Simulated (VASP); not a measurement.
# Native point defects of ZrB2, part 7 of 8

Wanted: a map of the native defects of ZrB2, all in one supercell and at one level. The start is a cell from a database of measured crystal structures.

VASP 6.6.1, plane waves and PAW; the level of theory is named at each step.

So far, formation energy of the neutral defect (eV): step 7 (energies of this defect, 53 atoms, defect vacancy, element …) 5.55; step 9 (Zr18B35, element B, defect B vacancy) 3.23.

### 10. Relaxing the defect, 54 atoms, defect Zr on the B site

This step: PBE; plane waves and PAW (Zr_sv, B) (VASP 6.6.1).

System of this step: Zr19B35. The cell holds 54 atoms: 19 Zr and 35 B. Its edges and angles: a = 9.524 Å, b = 9.524 Å, c = 7.077 Å, α = 90.0°, β = 90.0°, γ = 120.0°. It derives from ZrB2. Nearest the centre at fractional (0.222, 0.111, 0.250): Zr19 at 0.00 Å, B43 at 1.83 Å, B41 at 1.83 Å, B37 at 1.83 Å, Zr9 at 2.55 Å, Zr10 at 2.55 Å, Zr8 at 2.55 Å, Zr7 at 2.55 Å.

The input, INCAR:

```
SYSTEM = Zr19B35
PREC = Normal
ENCUT = 320
EDIFF = 1E-05
NELM = 120
ISMEAR = 1
SIGMA = 0.2
LREAL = Auto
ALGO = Fast
GGA = PE
NBANDS = 208
LASPH = .TRUE.
LORBIT = 11
LWAVE = .FALSE.
LCHARG = .TRUE.
KPAR = 4
NCORE = 2
IBRION = 2
NSW = 50
ISIF = 2
EDIFFG = -0.03
POTIM = 0.4
MAXMIX = 40
ISYM = 2
```

The input, POSCAR:

```
Zr19B35
1.0
    9.5242072161      0.0000000000      0.0000000000
   -4.7621036082      8.2482054000      0.0000000000
    0.0000000000      0.0000000000      7.0767205454
Zr B
19 35
Direct
    0.0000000000      0.0000000000      0.0000000000
    0.0000000000      0.0000000000      0.5000000000
    0.0000000000      0.3333333300      0.0000000000
    0.0000000000      0.3333333300      0.5000000000
    0.0000000000      0.6666666700      0.0000000000
    0.0000000000      0.6666666700      0.5000000000
    0.3333333300      0.0000000000      0.0000000000
    0.3333333300      0.0000000000      0.5000000000
    0.3333333300      0.3333333300      0.0000000000
    0.3333333300      0.3333333300      0.5000000000
    0.3333333300      0.6666666700      0.0000000000
    0.3333333300      0.6666666700      0.5000000000
    0.6666666700      0.0000000000      0.0000000000
    0.6666666700      0.0000000000      0.5000000000
    0.6666666700      0.3333333300      0.0000000000
    0.6666666700      0.3333333300      0.5000000000
    0.6666666700      0.6666666700      0.0000000000
    0.6666666700      0.6666666700      0.5000000000
    0.2222222200      0.1111111100      0.2500000000
    0.2222222200      0.1111111100      0.7500000000
    0.2222222200      0.4444444400      0.2500000000
    0.2222222200      0.4444444400      0.7500000000
    0.2222222200      0.7777777800      0.2500000000
    0.2222222200      0.7777777800      0.7500000000
    0.5555555600      0.1111111100      0.2500000000
    0.5555555600      0.1111111100      0.7500000000
    0.5555555600      0.4444444400      0.2500000000
    0.5555555600      0.4444444400      0.7500000000
    0.5555555600      0.7777777800      0.2500000000
    0.5555555600      0.7777777800      0.7500000000
    0.8888888900      0.1111111100      0.2500000000
    0.8888888900      0.1111111100      0.7500000000
    0.8888888900      0.4444444400      0.2500000000
    0.8888888900      0.4444444400      0.7500000000
    0.8888888900      0.7777777800      0.2500000000
    0.8888888900      0.7777777800      0.7500000000
    0.1111111100      0.2222222200      0.2500000000
    0.1111111100      0.2222222200      0.7500000000
    0.1111111100      0.5555555600      0.2500000000
    0.1111111100      0.5555555600      0.7500000000
    0.1111111100      0.8888888900      0.2500000000
    0.1111111100      0.8888888900      0.7500000000
    0.4444444400      0.2222222200      0.2500000000
    0.4444444400      0.2222222200      0.7500000000
    0.4444444400      0.5555555600      0.2500000000
    0.4444444400      0.5555555600      0.7500000000
    0.4444444400      0.8888888900      0.2500000000
    0.4444444400      0.8888888900      0.7500000000
    0.7777777800      0.2222222200      0.2500000000
    0.7777777800      0.2222222200      0.7500000000
    0.7777777800      0.5555555600      0.2500000000
    0.7777777800      0.5555555600      0.7500000000
    0.7777777800      0.8888888900      0.2500000000
    0.7777777800      0.8888888900      0.7500000000
```

The input, KPOINTS:

```
Automatic mesh
0
Gamma
3 3 3
0 0 0
```

The projector-augmented-wave data sets are Zr_sv and B (PBE family, release 64).

On the command line:

```sh
$ mpirun -np 8 vasp_std
```

Log:

```text
[... set-up lines as in an earlier step ...]
 entering main loop
       N       E                     dE             d eps       ncg     rms          rms(c)
DAV:   1     0.220239390907E+04    0.22024E+04   -0.12943E+05  2496   0.112E+03
DAV:   2    -0.252244019240E+03   -0.24546E+04   -0.23651E+04  2888   0.368E+02
DAV:   3    -0.466345052589E+03   -0.21410E+03   -0.21100E+03  3632   0.889E+01
DAV:   4    -0.484930012298E+03   -0.18585E+02   -0.18532E+02  3736   0.214E+01
[...]
RMM:  16    -0.434237876033E+03    0.51494E-03   -0.59250E-03  4238   0.107E-01    0.739E-01
RMM:  17    -0.434237196292E+03    0.67974E-03   -0.32034E-03  4149   0.864E-02    0.539E-01
RMM:  18    -0.434237066688E+03    0.12960E-03   -0.16809E-03  4147   0.529E-02    0.440E-01
WARNING in EDDRMM: call to ZHEGV failed, returncode =   8  4    118
RMM:  19    -0.434236932902E+03    0.13379E-03   -0.92974E-04  3989   0.400E-02    0.344E-01
RMM:  20    -0.434236672666E+03    0.26024E-03   -0.12713E-03  4092   0.753E-02    0.713E-02
[...]
[... from here on, the cycles between the ionic steps are left out ...]
   2 F= -.43920076E+03 E0= -.43917940E+03  d E =-.496400E+01
[...]
WARNING in EDDRMM: call to ZHEGV failed, returncode =   6  3     65
   3 F= -.43948568E+03 E0= -.43946528E+03  d E =-.524892E+01
[...]
WARNING in EDDRMM: call to ZHEGV failed, returncode =   8  4    106
   4 F= -.43973723E+03 E0= -.43971837E+03  d E =-.251543E+00
[...]
WARNING in EDDRMM: call to ZHEGV failed, returncode =   8  4    119
   5 F= -.43974282E+03 E0= -.43972431E+03  d E =-.257137E+00
[...]
WARNING in EDDRMM: call to ZHEGV failed, returncode =   8  4    118
[...]
WARNING in EDDRMM: call to ZHEGV failed, returncode =   8  4     71
   6 F= -.43975778E+03 E0= -.43973943E+03  d E =-.149601E-01
[...]
WARNING in EDDRMM: call to ZHEGV failed, returncode =   8  4    153
   7 F= -.43975878E+03 E0= -.43974049E+03  d E =-.159621E-01
   8 F= -.43975882E+03 E0= -.43974053E+03  d E =-.159951E-01
   9 F= -.43975986E+03 E0= -.43974155E+03  d E =-.104315E-02
 trial-energy change:   -0.001043  1 .order   -0.001045   -0.001603   -0.000486
 step:   1.5256(harm=  1.5256)  dis= 0.00405  next Energy=  -439.759967 (dE=-0.115E-02)
 reached required accuracy - stopping structural energy minimisation
```

The job ended after 3.1 min (8 MPI ranks of Intel Xeon 6975P-C (Granite Rapids), shared host; peak memory 2.2 GiB).

OUTCAR, selected parts (step 10):

```text
  Total       31.5433755     31.5433755     20.0211786     -0.0000000      0.0000000     -0.0000000
  in kB       90.9072247     90.9072247     57.7005394     -0.0000000      0.0000000     -0.0000000
  external PRESSURE =      79.8383296 kB  Pullay stress =       0.0000000 kB

 POSITION                                       TOTAL-FORCE (eV/Angst)
 -----------------------------------------------------------------------------------
      4.68284      8.20244      7.00436        -0.000947     -0.000547     -0.003502
      4.68284      8.20244      3.61073        -0.000947     -0.000547      0.003502
      7.90861      2.76570      7.05778        -0.002694      0.001556      0.004851
      7.90861      2.76570      3.55730        -0.002694      0.001556     -0.004851
      6.34947      5.46621      7.05778         0.000000     -0.003111      0.004851
      6.34947      5.46621      3.55730         0.000000     -0.003111     -0.004851
     -1.50811      8.20244      7.00436         0.000947     -0.000547     -0.003502
     -1.50811      8.20244      3.61073         0.000947     -0.000547      0.003502
      1.58737      2.84093      7.00436        -0.000000      0.001094     -0.003502
      1.58737      2.84093      3.61073        -0.000000      0.001094      0.003502
      0.00006      5.49884      0.01024        -0.007163     -0.004136      0.008128
      0.00006      5.49884      3.52812        -0.007163     -0.004136     -0.008128
      1.58737      8.24813      0.01024        -0.000000      0.008271      0.008128
      1.58737      8.24813      3.52812        -0.000000      0.008271     -0.008128
[...]
-----------------------------------------------------------------------------------
    total drift:                               -0.000350     -0.000359      0.000000

  FREE ENERGIE OF THE ION-ELECTRON SYSTEM (eV)
  ---------------------------------------------------
  free  energy   TOTEN  =      -439.7598601803 eV

  energy  without entropy=     -439.7049325989  energy(sigma->0) =     -439.74155099

[... 2 parts as in an earlier step ...]

[... 2 further parts left out ...]
[key lines of the parts left out:]
E-fermi :  10.7851
```

Step by step:

```csv
step,energy less that of the first step (eV),largest force (eV/Å)
1,0.0000,10.3870
2,-4.9640,2.4255
3,-5.2489,0.7987
4,-5.5005,0.2262
5,-5.5061,0.1782
6,-5.5210,0.0658
7,-5.5220,0.0658
8,-5.5221,0.0660
9,-5.5231,0.0204
```

The atoms that moved most (Å):

```csv
atom,dx,dy,dz,length
B43,0.273,0.158,0.000,0.315
B41,0.000,-0.315,0.000,0.315
B37,-0.273,0.158,0.000,0.315
Zr1,-0.079,-0.046,-0.072,0.117
Zr7,0.079,-0.046,-0.072,0.117
Zr2,-0.079,-0.046,0.072,0.117
Zr8,0.079,-0.046,0.072,0.117
Zr10,0.000,0.092,0.072,0.117
```

The run ended after 9 ionic steps, 5.523 eV below its first step, once the forces on the free atoms met EDIFFG = -0.03.

The 3 first neighbours (B) lie 1.83 Å from the site in the perfect crystal and 2.15 Å on average after the relaxation (+17.2 %).

### 11. Energies of this defect, 54 atoms, defect substitution, element B

This step: point defect, PBE; plane waves and PAW (VASP 6.6.1).

This step runs nothing: it gathers the runs above.

The formation energy is the energy of the relaxed defect cell less that of the perfect cell, with each removed atom booked to its reference and each added atom taken from it.

References, in eV an atom: B -6.698 (crystal R-3m) and Zr -8.517 (crystal P6_3/mmc). They were run at the supercell's cutoff and functional, without U, and count each element from its own phase.

### 12. Relaxing the defect, 54 atoms, defect B on the Zr site

This step: PBE; plane waves and PAW (B, Zr_sv) (VASP 6.6.1).

System of this step: Zr17B37. The cell holds 54 atoms: 37 B and 17 Zr. Cell: a = 9.524 Å, b = 9.524 Å, c = 7.077 Å, α = 90.0°, β = 90.0°, γ = 120.0°. It derives from ZrB2. Nearest the centre at fractional (0.000, 0.000, 0.000): B1 at 0.00 Å, B2 at 2.55 Å, B3 at 2.55 Å, B36 at 2.55 Å, B37 at 2.55 Å, B20 at 2.55 Å, B21 at 2.55 Å, B19 at 2.55 Å.

INCAR, as its differences from that of step 10:

```diff
@@ -1,2 +1,2 @@
-SYSTEM = Zr19B35
+SYSTEM = Zr17B37
 PREC = Normal
@@ -10,3 +10,3 @@
 GGA = PE
-NBANDS = 208
+NBANDS = 200
 LASPH = .TRUE.
```

POSCAR, as its differences from that of step 10:

```diff
@@ -1,2 +1,2 @@
-Zr19B35
+Zr17B37
 1.0
@@ -5,23 +5,6 @@
     0.0000000000      0.0000000000      7.0767205454
-Zr B
-19 35
+B Zr
+37 17
 Direct
     0.0000000000      0.0000000000      0.0000000000
-    0.0000000000      0.0000000000      0.5000000000
-    0.0000000000      0.3333333300      0.0000000000
-    0.0000000000      0.3333333300      0.5000000000
-    0.0000000000      0.6666666700      0.0000000000
-    0.0000000000      0.6666666700      0.5000000000
-    0.3333333300      0.0000000000      0.0000000000
-    0.3333333300      0.0000000000      0.5000000000
-    0.3333333300      0.3333333300      0.0000000000
-    0.3333333300      0.3333333300      0.5000000000
-    0.3333333300      0.6666666700      0.0000000000
-    0.3333333300      0.6666666700      0.5000000000
-    0.6666666700      0.0000000000      0.0000000000
-    0.6666666700      0.0000000000      0.5000000000
-    0.6666666700      0.3333333300      0.0000000000
-    0.6666666700      0.3333333300      0.5000000000
-    0.6666666700      0.6666666700      0.0000000000
-    0.6666666700      0.6666666700      0.5000000000
     0.2222222200      0.1111111100      0.2500000000
@@ -62 +45,18 @@
     0.7777777800      0.8888888900      0.7500000000
+    0.0000000000      0.0000000000      0.5000000000
+    0.0000000000      0.3333333300      0.0000000000
+    0.0000000000      0.3333333300      0.5000000000
+    0.0000000000      0.6666666700      0.0000000000
+    0.0000000000      0.6666666700      0.5000000000
+    0.3333333300      0.0000000000      0.0000000000
+    0.3333333300      0.0000000000      0.5000000000
+    0.3333333300      0.3333333300      0.0000000000
+    0.3333333300      0.3333333300      0.5000000000
+    0.3333333300      0.6666666700      0.0000000000
+    0.3333333300      0.6666666700      0.5000000000
+    0.6666666700      0.0000000000      0.0000000000
+    0.6666666700      0.0000000000      0.5000000000
+    0.6666666700      0.3333333300      0.0000000000
+    0.6666666700      0.3333333300      0.5000000000
+    0.6666666700      0.6666666700      0.0000000000
+    0.6666666700      0.6666666700      0.5000000000
```

KPOINTS is that of step 10.

PAW data sets: B and Zr_sv (PBE family, release 64).

On the command line:

```sh
$ mpirun -np 8 vasp_std
```

Log:

```text
[banner, memory and clock lines left out]
running    8 mpi-ranks, on    1 nodes
[...]
LDA part: xc-table for (Slater+PW92), standard interpolation
 POSCAR, INCAR and KPOINTS ok, starting setup
[...]
entering main loop
       N       E                     dE             d eps       ncg     rms          rms(c)
DAV:   1     0.194365021449E+04    0.19437E+04   -0.12058E+05  2400   0.109E+03
DAV:   2    -0.277075439353E+03   -0.22207E+04   -0.21338E+04  2784   0.352E+02
DAV:   3    -0.468593565686E+03   -0.19152E+03   -0.18948E+03  3528   0.853E+01
DAV:   4    -0.484941983501E+03   -0.16348E+02   -0.16317E+02  3584   0.202E+01
[...]
RMM:  25    -0.438574798574E+03   -0.11575E-04   -0.14515E-04  1939   0.107E-02    0.555E-03
RMM:  26    -0.438574806230E+03   -0.76568E-05   -0.10630E-04  1594   0.858E-03    0.678E-03
RMM:  27    -0.438574814314E+03   -0.80833E-05   -0.85887E-05  1878   0.888E-03
   1 F= -.43857481E+03 E0= -.43855800E+03  d E =-.438575E+03
[...]
WARNING in EDDRMM: call to ZHEGV failed, returncode =   6  3    105
[... from here on, the cycles between the ionic steps are left out ...]
   2 F= -.43867316E+03 E0= -.43865615E+03  d E =-.983506E-01
[...]
WARNING in EDDRMM: call to ZHEGV failed, returncode =   8  4     61
[...]
WARNING in EDDRMM: call to ZHEGV failed, returncode =   8  4     65
   3 F= -.43869301E+03 E0= -.43867601E+03  d E =-.118199E+00
   4 F= -.43869344E+03 E0= -.43867643E+03  d E =-.118627E+00
   5 F= -.43870165E+03 E0= -.43868472E+03  d E =-.821058E-02
[...]
WARNING in EDDRMM: call to ZHEGV failed, returncode =   6  3     97
   6 F= -.43870318E+03 E0= -.43868630E+03  d E =-.974214E-02
[...]
WARNING in EDDRMM: call to ZHEGV failed, returncode =   6  3    149
   7 F= -.43870509E+03 E0= -.43868818E+03  d E =-.190757E-02
 trial-energy change:   -0.001908  1 .order   -0.001884   -0.002734   -0.001034
 step:   2.0726(harm=  2.0726)  dis= 0.00415  next Energy=  -438.705382 (dE=-0.220E-02)
 reached required accuracy - stopping structural energy minimisation
```

Run time: 2.1 min. Hardware: 8 MPI ranks; peak memory 2.1 GiB; 16 min of CPU time.

OUTCAR, selected parts (step 12):

```text
  Total      -16.0622181    -16.0622181     -0.4805682      0.0000000     -0.0000000      0.0000000
  in kB      -46.2909135    -46.2909135     -1.3849855      0.0000000     -0.0000000      0.0000000
  external PRESSURE =     -31.3222708 kB  Pullay stress =       0.0000000 kB

 POSITION                                       TOTAL-FORCE (eV/Angst)
 -----------------------------------------------------------------------------------
      9.52421      0.00000      7.07672        -0.000000     -0.000000     -0.000000
      1.57115      0.90710      1.78348         0.020239      0.011685      0.015230
      1.57115      0.90710      5.29324         0.020239      0.011685     -0.015230
     -0.00000      3.65634      1.76825        -0.000000      0.009772     -0.001830
     -0.00000      3.65634      5.30847        -0.000000      0.009772      0.001830
     -1.59562      6.42004      1.76825         0.008463     -0.004886     -0.001830
     -1.59562      6.42004      5.30847         0.008463     -0.004886      0.001830
      4.76210      0.91237      1.76198        -0.000000      0.007458     -0.003981
      4.76210      0.91237      5.31474        -0.000000      0.007458      0.003981
      3.17118      3.66792      1.76198         0.006458     -0.003729     -0.003981
      3.17118      3.66792      5.31474         0.006458     -0.003729      0.003981
      1.59562      6.42004      1.76825        -0.008463     -0.004886     -0.001830
      1.59562      6.42004      5.30847        -0.008463     -0.004886      0.001830
      7.95306      0.90710      1.78348        -0.020239      0.011685      0.015230
[...]
-----------------------------------------------------------------------------------
    total drift:                               -0.000000      0.000000     -0.000000

  FREE ENERGIE OF THE ION-ELECTRON SYSTEM (eV)
  ---------------------------------------------------
  free  energy   TOTEN  =      -438.7050909436 eV

  energy  without entropy=     -438.6543555403  energy(sigma->0) =     -438.68817914

[... 3 parts as in an earlier step ...]

[... 1 further part left out ...]
[key lines of the parts left out:]
E-fermi :  10.0552
```

Relaxation path:

```csv
step,energy less that of the first step (eV),largest force (eV/Å)
1,0.0000,0.6686
2,-0.0984,0.2596
3,-0.1182,0.1053
4,-0.1186,0.1070
5,-0.1268,0.0576
6,-0.1284,0.0487
7,-0.1303,0.0279
```

The atoms that moved most (Å):

```csv
atom,dx,dy,dz,length
Zr49,0.044,0.000,0.000,0.044
Zr43,-0.044,0.000,0.000,0.044
Zr41,-0.022,0.038,0.000,0.044
Zr53,0.022,0.038,0.000,0.044
Zr45,-0.022,-0.038,0.000,0.044
Zr39,0.022,-0.038,0.000,0.044
B14,0.016,-0.009,0.014,0.024
B15,0.016,-0.009,-0.014,0.024
```

The run ended after 7 ionic steps, 0.130 eV below its first step, once the forces on the free atoms met EDIFFG = -0.03.

The 12 first neighbours (B) lie 2.55 Å from the site in the perfect crystal and 2.54 Å on average after the relaxation (-0.1 %).

### 13. Energies of this defect, 54 atoms, defect substitution, element Zr

This step: point defect, PBE; plane waves and PAW (VASP 6.6.1).

This step runs nothing: it gathers the runs above.

Formation energy:

```csv
formation energy (eV),largest move (Å)
8.766,0.04421
```

The formation energy is the energy of the relaxed defect cell less that of the perfect cell, with each removed atom booked to its reference and each added atom taken from it.

References, in eV an atom: B -6.698 (crystal R-3m) and Zr -8.517 (crystal P6_3/mmc). They were run at the supercell's cutoff and functional, without U, and count each element from its own phase.

(Part 7 of 8 ends here.)

[Lines on the potential files, build, host, timing and source positions are cut from VASP's logs without a mark.]

[Logs are printed without paths, hosts, clocks, repeated set-up lines and the standing remarks that a program may print on its own settings, such as how far it seeks lower states.]

[Hosts, paths, dates, database ids (printed as entryN), source tags and the programs' standing remarks are cut or masked in the printed files.]

[Runs that stopped without an error message from VASP are left out.]

[In band tables of VASP the shares of atoms and orbitals are scaled to a sum of 1 inside the atoms' spheres.]
